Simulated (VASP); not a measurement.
# CaF2 (Fluorite): exact exchange and RPA correlation, part 2 of 7

How do cheaper functionals compare with the RPA for CaF2 (Fluorite), and at what cost? The scan starts from a database cell, scaled to the smallest volume of the series. The cell is of the fluorite type, one of the forms listed for this formula. The start is a cell from a database of measured crystal structures.

VASP 6.6.1, plane waves and PAW; the level of theory is named at each step.

So far. Step 3 (Exact exchange, volume ratio 0.94): The Hartree-Fock energy on these orbitals is -13.9452 eV an atom. Step 4 (Empty bands, volume ratio 0.94): WAVECAR now holds 1480 bands for 24 electrons. Its independent-particle dielectric tensor has xx, yy, zz = 2.4, 2.4, 2.4 on this mesh, which isn't tested for convergence in mesh or bands and lacks local fields.

### Step 5. RPA correlation, volume ratio 0.94

This step: RPA correlation on PBE orbitals; plane waves and PAW (Ca_sv_GW, F_GW) (VASP 6.6.1).

The RPA correlation energy follows from the response function on imaginary frequencies; VASP computes it for a row of response cutoffs and extrapolates.

INCAR reads:

```
SYSTEM = CaF2
PREC = Accurate
ENCUT = 660
ISMEAR = 0
SIGMA = 0.05
LREAL = .FALSE.
GGA = PE
NBANDS = 1480
ALGO = ACFDT
ENCUTGW = 200
NOMEGA = 12
PRECFOCK = Fast
LWAVE = .FALSE.
LCHARG = .FALSE.
```

POSCAR reads:

```
CaF2
1.0
    0.0000000000      2.6752496629      2.6752496629
    2.6752496629      0.0000000000      2.6752496629
    2.6752496629      2.6752496629      0.0000000000
Ca F
1 2
Direct
    0.0000000000      0.0000000000      0.0000000000
    0.7500000000      0.7500000000      0.7500000000
    0.2500000000      0.2500000000      0.2500000000
```

KPOINTS reads:

```
Automatic mesh
0
Gamma
4 4 4
0 0 0
```

The projector-augmented-wave data sets are Ca_sv_GW and F_GW (PBE family, release 64).

Started as:

```console
> mpirun -np 8 vasp_std
```

The log of the run:

```text
[banner, memory and clock lines left out]
running    8 mpi-ranks, on    1 nodes
 distrk:  each k-point on    8 cores,    1 groups
 distr:  one band on    1 cores,    8 groups

 POSCAR found type information on POSCAR CaF
 POSCAR found :  2 types and       3 ions
 [... a notice as in an earlier step ...]

 LDA part: xc-table for (Slater+PW92), standard interpolation
 found WAVECAR, reading the header
 POSCAR, INCAR and KPOINTS ok, starting setup
 FFT: planning ... GRIDC
 FFT: planning ... GRID_SOFT
 FFT: planning ... GRID
 reading WAVECAR
 the WAVECAR file was read successfully
 initial charge from wavefunction
 available memory per node:     33.69 GB, setting MAXMEM to     34496

 The Fermi energy was updated, please check that it is located mid-gap
 values below the HOMO (VB) or above the LUMO (CB) will cause erroneous energies
 E-fermi :   5.3012

 the WAVEDER file was read successfully
 set NWRITE>2 for more details about minimax calculation
 number of imaginary grid points requested:      12
 number of distinct grids requested:  1
 quadrature errors minimized for energies in [ 0.767E+01, 0.690E+03 ]
 bosonic grid (T=0, re) determined with error: 0.8788E-09
 bosonic grid (re): 0.8788E-09
       1.6117       5.1500       9.7144      16.2815      26.3469
      42.3400      68.3557     111.5396     185.0422     315.9456
     576.4256    1308.7638
energies w=
    0.000    1.612    0.000    5.150    0.000    9.714    0.000   16.281
    0.000   26.347    0.000   42.340    0.000   68.356    0.000  111.540
    0.000  185.042    0.000  315.946    0.000  576.426    0.000 1308.764
 responsefunction array rank=     264
 LDA part: xc-table for (Slater+PW92), standard interpolation

 min. memory requirement per mpi rank    369.9 MB, per node   2958.8 MB

 allocating   2 responsefunctions rank=   264
 shmem allocating  12 responsefunctions rank=   264
 response function shared by NCSHMEM nodes    1
 Doing            2  frequencies on each core in blocks of           12
NQ=   1    0.0000    0.0000    0.0000,
|.........|.........|.........|.........
 performed      13528000 updates of chi_q(r,r)
 total number of BLAS operations       7260.13 Gflops
NQ=   2    0.2500    0.0000    0.0000,
|.........|.........|.........|.........
 performed      27056000 updates of chi_q(r,r)
 total number of BLAS operations      13863.08 Gflops
NQ=   3    0.5000    0.0000    0.0000,
|.........|.........|.........|.........
 performed      40584000 updates of chi_q(r,r)
 total number of BLAS operations      20201.42 Gflops
NQ=   4    0.2500    0.2500    0.0000,
|.........|.........|.........|.........
 performed      54112000 updates of chi_q(r,r)
 total number of BLAS operations      26127.62 Gflops
NQ=   5    0.5000    0.2500    0.0000,
|.........|.........|.........|.........
 performed      67640000 updates of chi_q(r,r)
 total number of BLAS operations      32465.96 Gflops
NQ=   6   -0.2500    0.2500    0.0000,
|.........|.........|.........|.........
 performed      81168000 updates of chi_q(r,r)
 total number of BLAS operations      39122.49 Gflops
NQ=   7    0.5000    0.5000    0.0000,
|.........|.........|.........|.........
 performed      94696000 updates of chi_q(r,r)
 total number of BLAS operations      46105.01 Gflops
NQ=   8   -0.2500    0.5000    0.2500,
|.........|.........|.........|.........
 performed     108224000 updates of chi_q(r,r)
 total number of BLAS operations      52978.00 Gflops
 entering main loop
```

The job ended after 3.3 min (8 MPI ranks of Intel Xeon 6975P-C (Granite Rapids), shared host; peak memory 3.8 GiB; 26 min of CPU time).

OUTCAR, selected parts (step 5):

```text
   k-points           NKPTS =      8   k-points in BZ     NKDIM =     64   number of bands    NBANDS=   1480

   NELECT =      24.0000    total number of electrons

 E-fermi :   5.3012

 Hartree contr. to MP2          -14.554721      0.000000

 Hartree contr. to MP2           -7.274882      0.000000

 Hartree contr. to MP2           -1.821775      0.000000

 Hartree contr. to MP2           -3.637426      0.000000

      cutoff energy     smooth cutoff   RPA   correlation   Hartree contr. to MP2

      cutoff energy     smooth cutoff   RPA   correlation   Hartree contr. to MP2
---------------------------------------------------------------------------------
            200.000           160.000      -26.2389358252      -38.8045164444
            190.476           152.381      -25.7093850554      -38.0717425857
            181.406           145.125      -25.1623020422      -37.3038659693
            172.768           138.214      -24.5999567345      -36.5043188002
            164.541           131.632      -24.0292265342      -35.6820392809
            156.705           125.364      -23.4421879153      -34.8254742303
            149.243           119.394      -22.8449622516      -33.9440329487
            142.136           113.709      -22.2409391687      -33.0416310224
  linear regression

  converged value                          -32.1137138051      -47.3178617960

[... 7 parts as in an earlier step ...]

[... 2 further parts left out ...]
```

Numbers from this step:

| Quantity | Value |
| --- | --- |
| RPA correlation energy | -32.11 eV |

Extrapolated by the program to an infinite response cutoff, the correlation energy is -10.705 eV an atom. With exact exchange the total is -24.6498 eV an atom.

### Step 6. Comparison: r2SCAN, volume ratio 0.94

This step: r2SCAN; plane waves and PAW (Ca_sv_GW, F_GW) (VASP 6.6.1).

For comparison the same cell is computed with r2SCAN.

INCAR reads:

```
SYSTEM = CaF2
PREC = Accurate
ENCUT = 660
EDIFF = 1E-06
NELM = 100
ISMEAR = 0
SIGMA = 0.05
LREAL = .FALSE.
ALGO = Normal
METAGGA = R2SCAN
LASPH = .TRUE.
NBANDS = 18
LWAVE = .FALSE.
LCHARG = .FALSE.
KPAR = 8
```

POSCAR is that of step 5.

KPOINTS is that of step 5.

Started as:

```console
> mpirun -np 8 vasp_std
```

The log of the run:

```text
[banner, memory and clock lines left out]
running    8 mpi-ranks, on    1 nodes
 distrk:  each k-point on    1 cores,    8 groups
 distr:  one band on    1 cores,    1 groups

 POSCAR found type information on POSCAR CaF
 POSCAR found :  2 types and       3 ions
 [... a notice as in an earlier step ...]

|                                                                             |
|               ----> ADVICE to this user running VASP <----                  |
|                                                                             |
|     You enforced a specific xc type in the INCAR file but a different       |
|     [... a line on the potential file left out ...]
|     I HOPE YOU KNOW WHAT YOU ARE DOING!                                     |
|                                                                             |

 LDA part: xc-table for (None), standard interpolation
 POSCAR, INCAR and KPOINTS ok, starting setup
 FFT: planning ... GRIDC
 FFT: planning ... GRID_SOFT
 FFT: planning ... GRID
 WAVECAR not read
 entering main loop
       N       E                     dE             d eps       ncg     rms          rms(c)
DAV:   1     0.350187623657E+03    0.35019E+03   -0.14802E+04   288   0.167E+03
DAV:   2    -0.138447284444E+02   -0.36403E+03   -0.35121E+03   392   0.548E+02
DAV:   3    -0.434065177132E+02   -0.29562E+02   -0.29114E+02   448   0.171E+02
DAV:   4    -0.441052492689E+02   -0.69873E+00   -0.69756E+00   464   0.259E+01
DAV:   5    -0.441073769714E+02   -0.21277E-02   -0.21270E-02   432   0.137E+00    0.114E+01
DAV:   6    -0.310367000921E+02    0.13071E+02   -0.55146E+00   458   0.293E+01    0.873E+00
DAV:   7    -0.309033947503E+02    0.13331E+00   -0.17628E+00   480   0.111E+01    0.635E+00
DAV:   8    -0.310941402277E+02   -0.19075E+00   -0.15869E+00   388   0.116E+01    0.347E+00
DAV:   9    -0.309282340833E+02    0.16591E+00   -0.43961E-01   428   0.594E+00    0.963E-01
DAV:  10    -0.309151290972E+02    0.13105E-01   -0.85875E-02   436   0.227E+00    0.504E-01
DAV:  11    -0.309163671418E+02   -0.12380E-02   -0.44936E-03   400   0.603E-01    0.413E-01
DAV:  12    -0.309151429161E+02    0.12242E-02   -0.46035E-03   410   0.619E-01    0.261E-01
DAV:  13    -0.309151408701E+02    0.20460E-05   -0.27244E-04   444   0.167E-01    0.258E-02
DAV:  14    -0.309151409779E+02   -0.10785E-06   -0.10367E-05   388   0.340E-02    0.170E-02
DAV:  15    -0.309151419692E+02   -0.99123E-06   -0.64673E-06   408   0.259E-02
   1 F= -.30915142E+02 E0= -.30915142E+02  d E =-.414064E-16
```

Elapsed: 7.6 s, on 8 MPI ranks; peak memory 1.4 GiB.

Parts of OUTCAR (step 6):

```text
   NELECT =      24.0000    total number of electrons

 E-fermi :   1.1615

 k-point     1 :       0.0000    0.0000    0.0000
  band No.  band energies     occupation
    ...
      8      -1.4169      2.00000
      9      -1.4169      2.00000
     10       0.6114      2.00000
     11       0.6114      2.00000
     12       0.6114      2.00000
     13       9.2083      0.00000
     14      11.1103      0.00000
     15      11.1103      0.00000
     16      13.5482      0.00000
     17      13.5482      0.00000
    ...

  Total        1.0599430      1.0599430      1.0599430     -0.0000000     -0.0000000      0.0000000
  in kB       44.3476002     44.3476002     44.3476002     -0.0000000     -0.0000000      0.0000000
  external PRESSURE =      44.3476002 kB  Pullay stress =       0.0000000 kB

 POSITION                                       TOTAL-FORCE (eV/Angst)
 -----------------------------------------------------------------------------------
      0.00000      0.00000      0.00000         0.000000     -0.000000      0.000000
      4.01287      4.01287      4.01287         0.000000      0.000000     -0.000000
      1.33762      1.33762      1.33762        -0.000000     -0.000000      0.000000
 -----------------------------------------------------------------------------------
    total drift:                                0.000000     -0.000000      0.000000

  FREE ENERGIE OF THE ION-ELECTRON SYSTEM (eV)
  ---------------------------------------------------
  free  energy   TOTEN  =       -30.9151419692 eV

  energy  without entropy=      -30.9151419692  energy(sigma->0) =      -30.91514197

[... 8 parts as in an earlier step ...]

[... 8 further parts left out ...]
```

The PAW data sets were made with PBE, which is usual practice but a small mismatch for other functionals.

Numbers from this step:

- free energy (TOTEN): -30.92 eV
- Fermi energy: 1.161 eV
- pressure: 4.435 GPa
- gap on the k-mesh: 8.326 eV
- least direct gap on the k-mesh: 8.597 eV

Its energy is -10.3050 eV an atom, on a zero of its own.

### Step 7. Orbitals for comparison: HSE06, volume ratio 0.94

This step: PBE; plane waves and PAW (Ca_sv_GW, F_GW) (VASP 6.6.1).

A hybrid converges faster from good orbitals, so a cheap PBE run writes WAVECAR first.

INCAR reads:

```
SYSTEM = CaF2
PREC = Accurate
ENCUT = 660
EDIFF = 1E-05
NELM = 100
ISMEAR = 0
SIGMA = 0.05
LREAL = .FALSE.
ALGO = Normal
GGA = PE
NBANDS = 18
LORBIT = 11
LWAVE = .TRUE.
LCHARG = .FALSE.
KPAR = 8
```

POSCAR is that of step 6.

KPOINTS is that of step 6.

Started as:

```console
> mpirun -np 8 vasp_std
```

The log of the run:

```text
[banner, memory and clock lines left out]
running    8 mpi-ranks, on    1 nodes
 distrk:  each k-point on    1 cores,    8 groups
 distr:  one band on    1 cores,    1 groups

 POSCAR found type information on POSCAR CaF
 POSCAR found :  2 types and       3 ions
 [... a notice as in an earlier step ...]

 LDA part: xc-table for (Slater+PW92), standard interpolation
 POSCAR, INCAR and KPOINTS ok, starting setup
 FFT: planning ... GRIDC
 FFT: planning ... GRID_SOFT
 FFT: planning ... GRID
 WAVECAR not read
 entering main loop
       N       E                     dE             d eps       ncg     rms          rms(c)
[... 11 cycles as in an earlier step ...]
DAV:  12    -0.222248265448E+02   -0.56241E-05   -0.19667E-05   290   0.408E-02
   1 F= -.22224827E+02 E0= -.22224827E+02  d E =-.680548E-11
 writing wavefunctions
```

It took 2 s on 8 MPI ranks; peak memory 1.4 GiB; 12 s of CPU time.

OUTCAR, selected parts (step 7):

```text
   NELECT =      24.0000    total number of electrons

 E-fermi :   1.6855

 k-point     1 :       0.0000    0.0000    0.0000
  band No.  band energies     occupation
    ...
      8      -0.8397      2.00000
      9      -0.8397      2.00000
     10       1.2001      2.00000
     11       1.2001      2.00000
     12       1.2001      2.00000
     13       9.1329      0.00000
     14      10.8724      0.00000
     15      10.8724      0.00000
     16      13.1876      0.00000
     17      13.1876      0.00000
    ...

  Total        1.9151464      1.9151464      1.9151464      0.0000000      0.0000000      0.0000000
  in kB       80.1289810     80.1289810     80.1289810      0.0000000      0.0000000      0.0000000
  external PRESSURE =      80.1289810 kB  Pullay stress =       0.0000000 kB

 POSITION                                       TOTAL-FORCE (eV/Angst)
 -----------------------------------------------------------------------------------
      0.00000      0.00000      0.00000        -0.000000      0.000000     -0.000000
      4.01287      4.01287      4.01287        -0.000000     -0.000000     -0.000000
      1.33762      1.33762      1.33762         0.000000      0.000000      0.000000
 -----------------------------------------------------------------------------------
    total drift:                                0.000000     -0.000000      0.000000

  FREE ENERGIE OF THE ION-ELECTRON SYSTEM (eV)
  ---------------------------------------------------
  free  energy   TOTEN  =       -22.2248265448 eV

  energy  without entropy=      -22.2248265448  energy(sigma->0) =      -22.22482654

[... 9 parts as in an earlier step ...]

[... 8 further parts left out ...]
```

This step gave:

| Item | Value |
| --- | --- |
| free energy (TOTEN) | -22.22 eV |
| Fermi energy | 1.685 eV |
| pressure | 8.013 GPa |
| gap on the k-mesh | 7.666 eV |
| least direct gap on the k-mesh | 7.933 eV |

The run ends at a pressure of 8.01 GPa.

### Step 8. Comparison: HSE06, volume ratio 0.94

This step: HSE06; plane waves and PAW (Ca_sv_GW, F_GW) (VASP 6.6.1).

For comparison the same cell is computed with HSE06.

INCAR reads:

```
SYSTEM = CaF2
PREC = Accurate
ENCUT = 660
EDIFF = 1E-06
NELM = 100
ISMEAR = 0
SIGMA = 0.05
LREAL = .FALSE.
ALGO = Normal
LHFCALC = .TRUE.
AEXX = 0.25
GGA = PE
HFSCREEN = 0.2
LASPH = .TRUE.
NBANDS = 18
PRECFOCK = Fast
LWAVE = .FALSE.
LCHARG = .FALSE.
KPAR = 8
```

POSCAR is that of step 7.

KPOINTS is that of step 7.

The run starts from files that an earlier step left in the folder.

Started as:

```console
> mpirun -np 8 vasp_std
```

The log of the run:

```text
[banner, memory and clock lines left out]
running    8 mpi-ranks, on    1 nodes
 distrk:  each k-point on    1 cores,    8 groups
 distr:  one band on    1 cores,    1 groups

 POSCAR found type information on POSCAR CaF
 POSCAR found :  2 types and       3 ions
 [... a notice as in an earlier step ...]

 LDA part: xc-table for (Slater+PW92), standard interpolation
 found WAVECAR, reading the header
 POSCAR, INCAR and KPOINTS ok, starting setup
 FFT: planning ... GRIDC
 FFT: planning ... GRID_SOFT
 FFT: planning ... GRID
 reading WAVECAR
 the WAVECAR file was read successfully
 initial charge from wavefunction
 entering main loop
       N       E                     dE             d eps       ncg     rms          rms(c)
DAV:   1    -0.265147735709E+02   -0.26515E+02   -0.51394E-01   440   0.118E+01    0.147E+00
DAV:   2    -0.265075358176E+02    0.72378E-02   -0.27548E-02   392   0.190E+00    0.590E-01
DAV:   3    -0.265057636670E+02    0.17722E-02   -0.99885E-03   418   0.909E-01    0.324E-01
DAV:   4    -0.265054298102E+02    0.33386E-03   -0.53472E-04   468   0.261E-01    0.206E-01
DAV:   5    -0.265052403242E+02    0.18949E-03   -0.18997E-04   420   0.146E-01    0.112E-01
DAV:   6    -0.265051931902E+02    0.47134E-04   -0.36826E-05   470   0.716E-02    0.652E-02
DAV:   7    -0.265051774023E+02    0.15788E-04   -0.70826E-06   482   0.346E-02    0.367E-02
DAV:   8    -0.265051730934E+02    0.43090E-05   -0.27654E-06   368   0.203E-02    0.213E-02
DAV:   9    -0.265051721602E+02    0.93312E-06   -0.10947E-06   308   0.138E-02
   1 F= -.26505172E+02 E0= -.26505172E+02  d E =-.572563E-16
```

It took 23 s on 8 MPI ranks; peak memory 2.1 GiB.

From OUTCAR (step 8):

```text
   k-points           NKPTS =      8   k-points in BZ     NKDIM =     64   number of bands    NBANDS=     18

   NELECT =      24.0000    total number of electrons

 E-fermi :   0.1073

 k-point     1 :       0.0000    0.0000    0.0000
  band No.  band energies     occupation
    ...
      8      -2.5761      2.00000
      9      -2.5760      2.00000
     10      -0.4504      2.00000
     11      -0.4504      2.00000
     12      -0.4503      2.00000
     13       9.6101      0.00000
     14      11.9168      0.00000
     15      11.9168      0.00000
     16      14.4610      0.00000
     17      14.4610      0.00000
    ...

 POSITION                                       TOTAL-FORCE (eV/Angst)
 -----------------------------------------------------------------------------------
      0.00000      0.00000      0.00000        -0.000000      0.000000     -0.000000
      4.01287      4.01287      4.01287         0.000000      0.000000      0.000000
      1.33762      1.33762      1.33762        -0.000000     -0.000000     -0.000000
 -----------------------------------------------------------------------------------
    total drift:                                0.000001      0.000003      0.000002

  FREE ENERGIE OF THE ION-ELECTRON SYSTEM (eV)
  ---------------------------------------------------
  free  energy   TOTEN  =       -26.5051721602 eV

  energy  without entropy=      -26.5051721602  energy(sigma->0) =      -26.50517216

[... 8 parts as in an earlier step ...]

[... 8 further parts left out ...]
```

The k-mesh is coarse for exact exchange; levels may shift by about 0.1 eV on a finer one.

This step gave:

* free energy (TOTEN): -26.51 eV
* Fermi energy: 0.1073 eV
* gap on the k-mesh: 9.780 eV
* least direct gap on the k-mesh: 10.06 eV

Its energy is -8.8351 eV an atom, on a zero of its own.

[end of part 2 of 7]

[Lines on the potential files, build, host, timing and source positions are cut from VASP's logs without a mark.]

[Logs are printed without paths, hosts, clocks, repeated set-up lines and the standing remarks that a program may print on its own settings, such as how far it seeks lower states.]

[Hosts, paths, dates, database ids (printed as entryN), source tags and the programs' standing remarks are cut or masked in the printed files.]

[Pressures printed for these runs are not shown converged in the cutoff: they can be off by several GPa and have the wrong sign.]
